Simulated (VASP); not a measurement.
```yaml
crystal:
  lattice:
    - [4.72749, 0.00000, 0.00000]
    - [0.00000, 4.72749, 0.00000]
    - [0.00000, 0.00000, 4.72749]
  atoms:
    - { symbol: Ag, position: [0.75000, 0.25000, 0.75000] }
    - { symbol: Ag, position: [0.25000, 0.75000, 0.75000] }
    - { symbol: Ag, position: [0.75000, 0.75000, 0.25000] }
    - { symbol: Ag, position: [0.25000, 0.25000, 0.25000] }
    - { symbol: O, position: [0.00000, 0.00000, 0.00000] }
    - { symbol: O, position: [0.50000, 0.50000, 0.50000] }
```

Calculation: MS2 meta-GGA, VASP's PBE PAW potentials (set 64) (plane waves; VASP). Settings: 520 eV cut-off, 5×5×5 Γ-centred mesh, Gaussian smearing of 0.050 eV, potentials Ag O.

Task: Give the energy at these volumes per atom, relative to the lowest: 16.52, 17.05, 17.58, 18.11, 18.63 Å³.

Result: 20.0, 4.9, 0.0, 3.4, 13.8 meV/atom. A third-order Birch-Murnaghan fit gives B0 = 83.9 GPa and B0′ = 5.3.

Measured: a 4.745 Å at 15 K (computed value off by -0.4 %), as given by M. K. Gupta et al., Journal of Applied Physics (2014), arXiv:1311.4701. The calculation is for a static lattice, while the measured a holds thermal and zero-point effects, which are part of the difference.

The compound is Ag2O in the cuprite structure. It was relaxed first.
